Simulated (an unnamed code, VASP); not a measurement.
# LiC in two plane-wave programs

Aim: how closely do two programs agree when they are given the same cell, functional and k mesh? The cell comes out of the VASP series on this material, whose earlier steps may have relaxed, scaled or displaced it; both programs get it as it stands.

Program: the unnamed code. Level of theory: plane waves, with VASP 6.6.1 beside it; relaxation of cell and atoms at LDA and relaxation of cell and atoms at PBEsol with D3(BJ). Results are calculated unless marked as measured.

## Step 1: The structure

Symmetry: Immm, No. 71, orthorhombic system. The conventional cell has a = 3.495 Å, b = 4.734 Å, c = 5.184 Å, α = 90.00°, β = 90.00°, γ = 90.00°. Nearest to C lie 1 C at 1.25 Å and 6 Li at 2.14 to 2.30 Å. Nearest to Li lie 6 C at 2.14 to 2.30 Å. Farther neighbours are not listed.

## Step 2: unnamed code: relaxation of cell and atoms, LDA

The unnamed code runs on its default PAW (the set named soft_2) files.

The relaxed volume is the usual yardstick between codes: its relative difference is about their pressure difference at one cell divided by the bulk modulus.

Input file input.yaml:

```yaml
crystal:
  lattice:
    - [-1.7474081504, 2.3672209961, 2.5921241866]
    - [1.7474081504, -2.3672209961, 2.5921241866]
    - [1.7474081504, 2.3672209961, -2.5921241866]
  atoms:
    - { symbol: C, position: [0.8680238576, 0.0, 0.8680238576] }
    - { symbol: C, position: [0.1319761424, 0.0, 0.1319761424] }
    - { symbol: Li, position: [0.2612512851, 0.7612512851, 0.5] }
    - { symbol: Li, position: [0.7387487149, 0.2387487149, 0.5] }
hamiltonian:
  xc: lda
  pseudopotentials: { kind: paw }
kpoints:
  mp_grid: { grid: [8, 8, 8] }
scf:
  occupations: { method: gaussian, width: 0.03 }
relax:
  f_tol: 0.01
  max_steps: 60
  cell: { stress_tol: 0.05 }
output:
  forces: true
  stress: true
  write_density: true
  write_potential: true
  elf: true
  volumetric_format: npy
```

The run is started by

```
$ dft run input.yaml --threads 4 --pin off --max-ram 9216MiB --backend cpu --events-out ev --progress --plain --runs-dir out
```

Numbers of over 12 decimals in the logs are rounded to 6 here.

The program printed:

```text
Engine: dft, x86_64-unknown-linux-gnu
Pseudopotentials: kind: paw
Pseudopotential: C, paw, valence charge 4, recommended cutoff 420 eV (normal), C.paw
Pseudopotential: Li, paw, valence charge 3, recommended cutoff 420 eV (normal), Li.paw
Functional definition: SPW92
  exchange = slater_x
  correlation = pw_c
Crystal: 4 atoms, lattice volume = 42.889 Å³
Basis set: ecut = 420 eV, 839 PW (Γ)
Bands: 11, of which v1, the nominal top of the filled ones, is band 7 counted from 1 (6 counted from 0)
Symmetry: 8 space group operations
Space group: Immm (ITA 71), of the structure as read, at distance tolerance 3.5e-5 Å
k-points: 95 of 512
Non-local potential: C, projectors of the file, l = 0: 2, l = 1: 2, l = 2: 1
Non-local potential: Li, projectors of the file, l = 0: 3, l = 1: 2, l = 2: 1
PAW form: soft (Blöchl's): semilocal exchange-correlation on the pseudo side does not see the compensation charge
PAW frozen core: C, regenerated for the run's functional, and the local potential with it (the file was generated under x = pbe(κ = 0.804, μ = 0.219515), c = pbe(β = 0.066725))
PAW one-centre angular grid: C, 110 points (default); XC on 64 Gauss nodes
PAW one-centre angular grid: Li, 110 points (default); XC on 64 Gauss nodes
Initial density: superposition of atomic densities (neutral atoms: chi_scale 0, normalization atom), corrected by the library's trained network
Initial wavefunctions: pseudopotential atomic-orbital guess
Functional: x = slater, c = lda
SCF iter   1: F=—  HF=-889.058278 eV  |F-HF|=—  |Δ(HF+E_count)|=         —  Δρ=7.73e-3  dr2=2.23e-2  ethr=1.77e-3  ⟨swp⟩=4.3  Hψ=5710  notcnv=0
preconditioner: auto → none  [insulator: Δε(μ)=2.983 eV  Ē_g=11.211 eV  σ=0.030 eV  W_gap=1.00  n_scr=12 (ndim 8)  ℏωp=17.9 eV  f_vac=0.008  D(μ)=0.00/eV (n_scr^D=0)  ε∞_Penn≈3.6]
SCF iter   2: F=—  HF=-889.043613 eV  |F-HF|=—  |Δ(HF+E_count)|=   1.47e-2  Δρ=2.95e-3  dr2=2.21e-3  ethr=1.59e-4  ⟨swp⟩=3.0  Hψ=2827  notcnv=0
SCF iter   3: F=—  HF=-889.041276 eV  |F-HF|=—  |Δ(HF+E_count)|=   2.34e-3  Δρ=3.46e-4  dr2=4.47e-5  ethr=1.58e-5  ⟨swp⟩=2.1  Hψ=1993  notcnv=0
SCF iter   4: F=—  HF=-889.041252 eV  |F-HF|=—  |Δ(HF+E_count)|=   2.36e-5  Δρ=7.35e-5  dr2=1.08e-6  ethr=3.19e-7  ⟨swp⟩=2.6  Hψ=1631  notcnv=0
iter 5 did not close the SCF: its close was put off for the readings that it lacked (scf_convergence_deferred on its scf_iter line)
SCF iter   5: F=-889.041252 eV  HF=-889.041252 eV  |F-HF|=1.09e-8  |Δ(HF+E_count)|=   6.26e-7  Δρ=7.20e-6  dr2=1.67e-8  ethr=7.71e-9  ⟨swp⟩=2.4  Hψ=1669  notcnv=0
SCF iter   6: F=-889.041252 eV  HF=-889.041252 eV  |F-HF|=4.14e-11  |Δ(HF+E_count)|=   7.03e-9  Δρ=9.35e-7  dr2=1.42e-10  ethr=1.19e-10  ⟨swp⟩=5.1  Hψ=5282  notcnv=0
SCF 1 converged in 6 iterations: F = -889.041252 eV  dr2 = 1.42e-10
  greatest PAW one-centre occupation: 1.000 electrons in one spin orbital (limit 2), on the Li atom at site 3 (counted from 0), in its partial waves of l = 0
relax step   1: F+E_penalty+E_count = -889.04125161 eV  Δ(F+E_penalty+E_count) = +0.000e0 eV  max|allowed force component| = 9.205e-2 eV/Å  Δτ_max = 0.0000 Å  P = +0.123 GPa  Ω = 42.889 Å³  (6 SCF iters, dr2 threshold 1.00e-7 eV, accepted)
[...]
relax step   2: F+E_penalty+E_count = -889.04122826 eV  Δ(F+E_penalty+E_count) = +2.334e-5 eV  max|allowed force component| = 1.374e-2 eV/Å  Δτ_max = 0.0010 Å  P = +0.098 GPa  Ω = 42.993 Å³  energy of the carried Pulay correction = -1.922e-4 eV  (6 SCF iters, dr2 threshold 4.00e-7 eV, accepted)
[...]
relax step   3: F+E_penalty+E_count = -889.04110091 eV  Δ(F+E_penalty+E_count) = +1.274e-4 eV  max|allowed force component| = 4.290e-3 eV/Å  Δτ_max = 0.0004 Å  P = +0.015 GPa  Ω = 43.082 Å³  energy of the carried Pulay correction = -3.560e-4 eV  (6 SCF iters, accepted)
[...]
relax step   4: F+E_penalty+E_count = -889.04143990 eV  Δ(F+E_penalty+E_count) = -3.390e-4 eV  max|allowed force component| = 3.976e-3 eV/Å  Δτ_max = 0.0000 Å  P = +0.027 GPa  Ω = 43.082 Å³  stress off target by 3.03e-2 GPa  SCF on the basis re-selected at this cell (its energy is not comparable with the rows above)  (8 SCF iters)
basis re-selected at this cell: Δ(F+E_penalty+E_count) = -3.390e-4 eV, ΔP = +0.012 GPa vs the last step (what re-selecting the basis moved, of the pressure what is left beyond the Pulay correction that the steps carried, after the strain that the cell walked since its last selection, with what the two solves' SCF thresholds leave and, on support functions, any second-order correction that the steps lacked; it is no m [...]
SCF converged after 8 iterations
Free energy (F): -889.041440 eV
Harris-Foulkes:  -889.041440 eV  (|F-HF|=2.27e-13)
Internal energy: -889.041440 eV  (E = F + TS)
E sigma→0 (E₀):  -889.041440 eV
Fermi energy:    2.854084 eV
--- Per-component energies (eV) ---
  E_band       = -186.841065
  E_kinetic    = 219.623174
  E_local      = -512.031046  (includes V_loc(G=0)·N_el)
  E_nonlocal   = -7.199957
  E_hartree    = 147.424636
  E_xc         = -115.597806
  E_vxc        = -144.893341  (∫ρ·V_xc dr)
  E_paw        = -219.982641  (= ΣΔE_a)
  E_vpaw       = -37.189196  (= ΣTr[D̂ρ^β])
  E_aug_tail   = 0.000029  (compensation charges beyond the density's cutoff)
  E_ewald      = -401.403494
  E_core_change = 0.125665  (= ΣΔE_core)
  E_smearing   = -0.000000  (= −TS)
  E_closure    = -0.000000  (closes the sum)
  Σ components = -889.041440   (vs F -889.041440, Δ=0.00e0)
--- Forces (eV/Å), atoms counted from 1 ---
  atom   1  C      0.00000000    -0.00397577     0.00000000
  atom   2  C      0.00000000     0.00397577     0.00000000
  atom   3  Li     0.00000000     0.00000000    -0.00029982
  atom   4  Li     0.00000000     0.00000000     0.00029982
  max |Σ_I F_I| component: 5.42e-20 eV/Å
--- Stress (GPa, compression-positive) ---
        0.019920       0.000000       0.000000
        0.000000       0.030294       0.000000
        0.000000       0.000000       0.030203
  P = ⅓ Tr σ = 0.0268 GPa (0.268 kbar)
--- Band table (eV; the first three rows and the last of 95) ---
  k-point 0: bands = [... 3 lower, -0.6610, -0.6172, 0.9531, 1.0789, 4.3839, 7.8622, 9.4257, 11.3943]
  k-point 1: bands = [... 3 lower, -1.2486, -0.0413, 0.7128, 0.8556, 4.7659, 7.2891, 9.7425, 11.0501]
  k-point 2: bands = [... 3 lower, -1.6824, -0.1245, 0.2473, 0.8448, 5.6263, 6.0445, 10.2882, 11.3712]
  k-point 94: bands = [... 3 lower, -2.7650, -0.9494, 0.1008, 0.3865, 8.6133, 9.2292, 9.2329, 11.1782]
--- Relaxed structure (3 steps of the walk, 3 accepted, 1 SCFs on fresh bases) ---
  F+E_penalty+E_count = -889.04143990 eV   max|allowed force component| = 3.976e-3 eV/Å   (the final SCF, on the basis selected at the relaxed cell)
  cell:  # Å, volume = 43.0817 Å³
    - [-1.750666, 2.370532, 2.595275]
    - [1.750666, -2.370532, 2.595275]
    - [1.750666, 2.370532, -2.595275]
  atoms:
    - { symbol: C, position: [0.868311, 0.0, 0.868311] }
    - { symbol: C, position: [0.131689, 0.0, 0.131689] }
    - { symbol: Li, position: [0.261230, 0.761230, 0.500000] }
    - { symbol: Li, position: [0.738770, 0.238770, 0.500000] }
```

Run time: 2.5 s. Hardware: 4 threads of Intel Xeon Platinum 8375C at 2.90GHz (Ice Lake), shared host; peak memory 0.43 GiB; 8.4 s of CPU time.

## Step 3: VASP: relaxation of cell and atoms, LDA

The same cell, functional (in two slightly different forms), mesh and smearing now go to VASP, with its own data sets and cutoff.

Lines of VASP's logs that name or quote its potential files are left out.

Input file INCAR:

```
SYSTEM = LiC
PREC = Accurate
ENCUT = 650
EDIFF = 1E-06
NELM = 100
ISMEAR = 0
SIGMA = 0.03
LREAL = .FALSE.
ALGO = Normal
GGA = CA
NBANDS = 13
LORBIT = 11
LWAVE = .FALSE.
LCHARG = .FALSE.
KPAR = 4
IBRION = 2
NSW = 50
ISIF = 3
EDIFFG = -0.004
```

Input file POSCAR:

```
LiC
1.0
   -1.7474081504      2.3672209961      2.5921241866
    1.7474081504     -2.3672209961      2.5921241866
    1.7474081504      2.3672209961     -2.5921241866
C Li
2 2
Direct
    0.8680238576      0.0000000000      0.8680238576
    0.1319761424      0.0000000000      0.1319761424
    0.2612512851      0.7612512851      0.5000000000
    0.7387487149      0.2387487149      0.5000000000
```

Input file KPOINTS:

```
Automatic mesh
0
Gamma
8 8 8
0 0 0
```

The projector-augmented-wave data sets are C and Li_sv (LDA family, release 64).

The run is started by

```
$ mpirun -np 4 vasp_std
```

The program printed:

```text
[banner, memory and clock lines left out]
running    4 mpi-ranks, on    1 nodes
 distrk:  each k-point on    1 cores,    4 groups
 distr:  one band on    1 cores,    1 groups

 POSCAR found type information on POSCAR C Li
 POSCAR found :  2 types and       4 ions
 LDA part: xc-table for (Slater(with rela. corr.)+CA(PZ))
 , standard interpolation
 POSCAR, INCAR and KPOINTS ok, starting setup
 FFT: planning ... GRIDC
 FFT: planning ... GRID_SOFT
 FFT: planning ... GRID
 WAVECAR not read
 entering main loop
       N       E                     dE             d eps       ncg     rms          rms(c)
DAV:   1     0.447441354408E+02    0.44744E+02   -0.69878E+03  2470   0.124E+03
DAV:   2    -0.188791699036E+02   -0.63623E+02   -0.60165E+02  3052   0.237E+02
DAV:   3    -0.266124664108E+02   -0.77333E+01   -0.76913E+01  4763   0.559E+01
DAV:   4    -0.267762764045E+02   -0.16381E+00   -0.16374E+00  3209   0.112E+01
DAV:   5    -0.267800856356E+02   -0.38092E-02   -0.38090E-02  3935   0.134E+00    0.804E+00
DAV:   6    -0.243742497942E+02    0.24058E+01   -0.32141E+00  2683   0.111E+01    0.358E+00
DAV:   7    -0.241362208403E+02    0.23803E+00   -0.11091E+00  3304   0.671E+00    0.164E+00
DAV:   8    -0.241358095979E+02    0.41124E-03   -0.15311E-01  3099   0.256E+00    0.394E-01
DAV:   9    -0.241298745429E+02    0.59351E-02   -0.19431E-02  3078   0.863E-01    0.144E-01
DAV:  10    -0.241301129581E+02   -0.23842E-03   -0.14808E-03  3356   0.280E-01    0.385E-02
DAV:  11    -0.241300685806E+02    0.44377E-04   -0.28548E-04  3280   0.119E-01    0.154E-02
DAV:  12    -0.241300679481E+02    0.63256E-06   -0.19523E-05  3356   0.337E-02    0.717E-03
DAV:  13    -0.241300676291E+02    0.31892E-06   -0.51513E-06  3184   0.148E-02
   1 F= -.24130068E+02 E0= -.24130068E+02  d E =-.241301E+02
 curvature:   0.00 expect dE= 0.000E+00 dE for cont linesearch  0.000E+00
 trial: gam= 0.00000 g(F)=  0.127E-06 g(S)=  0.119E-05 ort = 0.000E+00 (trialstep = 0.100E+01)
 search vector abs. value=  0.131E-05
 reached required accuracy - stopping structural energy minimisation
```

Hardware: 4 MPI ranks of Intel Xeon 6975P-C (Granite Rapids), shared host.

From OUTCAR (step 3):

```text
ion  position               nearest neighbor table
   1  0.868  0.000  0.868-   2 1.25   4 2.14   3 2.14   3 2.30   4 2.30   4 2.30   3 2.30
   2  0.132  0.000  0.132-   1 1.25   4 2.14   3 2.14   3 2.30   4 2.30   3 2.30   4 2.30
   3  0.261  0.761  0.500-   1 2.14   2 2.14   1 2.30   2 2.30   2 2.30   1 2.30   4 2.48
   4  0.739  0.239  0.500-   1 2.14   2 2.14   2 2.30   2 2.30   1 2.30   1 2.30   3 2.48

  LATTYP: Found a body centered orthorhombic cell.
 ALAT       =     3.4948163008
 B/A-ratio  =     1.3547041059
 C/A-ratio  =     1.4834108368

 Subroutine GETGRP returns: Found  8 space group operations
 (whereof  8 operations were pure point group operations)

The static configuration has the point symmetry D_2h.

 Found     95 irreducible k-points:

   k-points           NKPTS =     95   k-points in BZ     NKDIM =     95   number of bands    NBANDS=     13

   dimension x,y,z NGX =    36 NGY =   36 NGZ =   36
   dimension x,y,z NGXF=    72 NGYF=   72 NGZF=   72

   ENCUT  =  650.0 eV  47.77 Ry    6.91 a.u.   8.15  8.15  8.15*2*pi/ulx,y,z

   NELECT =      14.0000    total number of electrons

 k-points in reciprocal lattice and weights: Automatic mesh
   0.00000000  0.00000000  0.00000000       0.002
   0.12500000  0.00000000  0.00000000       0.008
   0.25000000  0.00000000  0.00000000       0.008
   0.37500000 -0.00000000  0.00000000       0.008
   0.50000000  0.00000000  0.00000000       0.004
   0.00000000  0.12500000  0.00000000       0.008
   0.12500000  0.12500000  0.00000000       0.016
   0.25000000  0.12500000  0.00000000       0.016
   0.37500000  0.12500000  0.00000000       0.016
[...]
-0.37500000 -0.37500000  0.37500000       0.004
   0.50000000  0.50000000  0.50000000       0.002

 average (electrostatic) potential at core
       1 -55.8792       2 -55.8792       3 -64.5404       4 -64.5404

 E-fermi :   0.4499

 k-point     1 :       0.0000    0.0000    0.0000
  band No.  band energies     occupation
    ...
      3     -12.0228      2.00000
      4      -1.7998      2.00000
      5      -1.7329      2.00000
      6      -0.1781      2.00000
      7      -0.0491      2.00000
      8       3.2330      0.00000
      9       6.7295      0.00000
     10       8.3128      0.00000
     11      10.3053      0.00000
     12      10.7641      0.00000
    ...

 k-point     2 :       0.1250    0.0000    0.0000
  band No.  band energies     occupation
    ...
      3     -11.9937      2.00000
      4      -2.4968      2.00000
      5      -1.2039      2.00000
      6      -0.2839      2.00000
      7      -0.1161      2.00000
      8       3.6691      0.00000
      9       6.7084      0.00000
     10       8.4275      0.00000
     11      10.0653      0.00000
     12      10.8583      0.00000
    ...

 k-point     3 :       0.2500    0.0000    0.0000
  band No.  band energies     occupation
    ...
      3     -11.9214      2.00000
      4      -3.2485      2.00000
      5      -0.8331      2.00000
      6      -0.4351      2.00000
      7      -0.2692      2.00000
      8       4.6138      0.00000
      9       6.6068      0.00000
     10       8.6882      0.00000
     11       9.6738      0.00000
     12      11.3785      0.00000
    ...

  Total       -0.0057109      0.0032274     -0.0074479      0.0000000      0.0000000      0.0000000
  in kB       -0.2133389      0.1205646     -0.2782246      0.0000000      0.0000000      0.0000000
  external PRESSURE =      -0.1236663 kB  Pullay stress =       0.0000000 kB

  energy-cutoff  :      650.00
  volume of cell :       42.89
      direct lattice vectors                 reciprocal lattice vectors
    -1.747408150  2.367220996  2.592124187     0.000000000  0.211218133  0.192891993
     1.747408150 -2.367220996  2.592124187     0.286138072  0.000000000  0.192891993
     1.747408150  2.367220996 -2.592124187     0.286138072  0.211218133  0.000000000

 POSITION                                       TOTAL-FORCE (eV/Angst)
 -----------------------------------------------------------------------------------
      0.00000      4.10961      0.00000        -0.000000      0.000431     -0.000000
      0.00000      0.62483      0.00000        -0.000000     -0.000431     -0.000000
      1.74741      0.00000      1.35439         0.000000      0.000000     -0.001063
      0.00000      2.36722      1.23773        -0.000000     -0.000000      0.001063
 -----------------------------------------------------------------------------------
    total drift:                                0.000000      0.000000     -0.000000

  FREE ENERGIE OF THE ION-ELECTRON SYSTEM (eV)
  ---------------------------------------------------
  free  energy   TOTEN  =       -24.1300676291 eV

  energy  without entropy=      -24.1300676291  energy(sigma->0) =      -24.13006763

 reached required accuracy - stopping structural energy minimisation

 total charge
# of ion       s       p       d       tot
------------------------------------------
    1        0.922   1.625   0.000   2.547
    2        0.922   1.625   0.000   2.547
    3        2.026   0.087   0.000   2.113
    4        2.026   0.087   0.000   2.113
--------------------------------------------------
tot          5.896   3.424   0.000   9.320

[... 3 further parts left out ...]
```

CONTCAR:

```
LiC
   1.00000000000000
    -1.7474081504000001    2.3672209960999999    2.5921241866000000
     1.7474081504000001   -2.3672209960999999    2.5921241866000000
     1.7474081504000001    2.3672209960999999   -2.5921241866000000
  C               Li
     2     2
Direct
     0.8680238576000008    0.0000000000000000    0.8680238576000008
     0.1319761423999992    0.0000000000000000    0.1319761423999992
     0.2612512851000020    0.7612512851000020    0.5000000000000000
     0.7387487148999980    0.2387487148999980    0.5000000000000000
```

The run keeps the 8 symmetry operations of its start, so it cannot find a distortion of lower symmetry.

## Step 4: Differences

Known differences besides the PAW data sets themselves: the two LDA forms differ slightly; both relaxations stop at a tolerance, which leaves soft axes loose, and VASP keeps its plane-wave basis; the cutoff is 420 eV in the unnamed code and 650 eV in VASP; the unnamed code makes its cores anew for this functional, VASP keeps those of its LDA data sets; the unnamed code adds a Pulay correction to the stress that steers its cell, VASP none. Total energies have different zeros and are not compared.

Both answers:

```
                                         quantity  unnamed  VASP  difference
                                      volume (Å³)   43.08  42.89     +0.45 %
edge a after relaxation, in the typed setting (Å)   3.927  3.921     +0.14 %
```

The walks stopped with 0.03 GPa left in the unnamed code and -0.01 GPa in VASP; each walk ends within a tolerance, so the volume difference is uncertain by about these residues over the bulk modulus, most in soft cells.

[end of part 1 of 2]

[Lines on the potential files, build, host, timing and source positions are cut from VASP's logs without a mark.]

[Logs are printed without paths, hosts, clocks, repeated set-up lines and the standing remarks that a program may print on its own settings, such as how far it seeks lower states.]

[Hosts, paths, dates, database ids (printed as entryN), source tags and the programs' standing remarks are cut or masked in the printed files.]
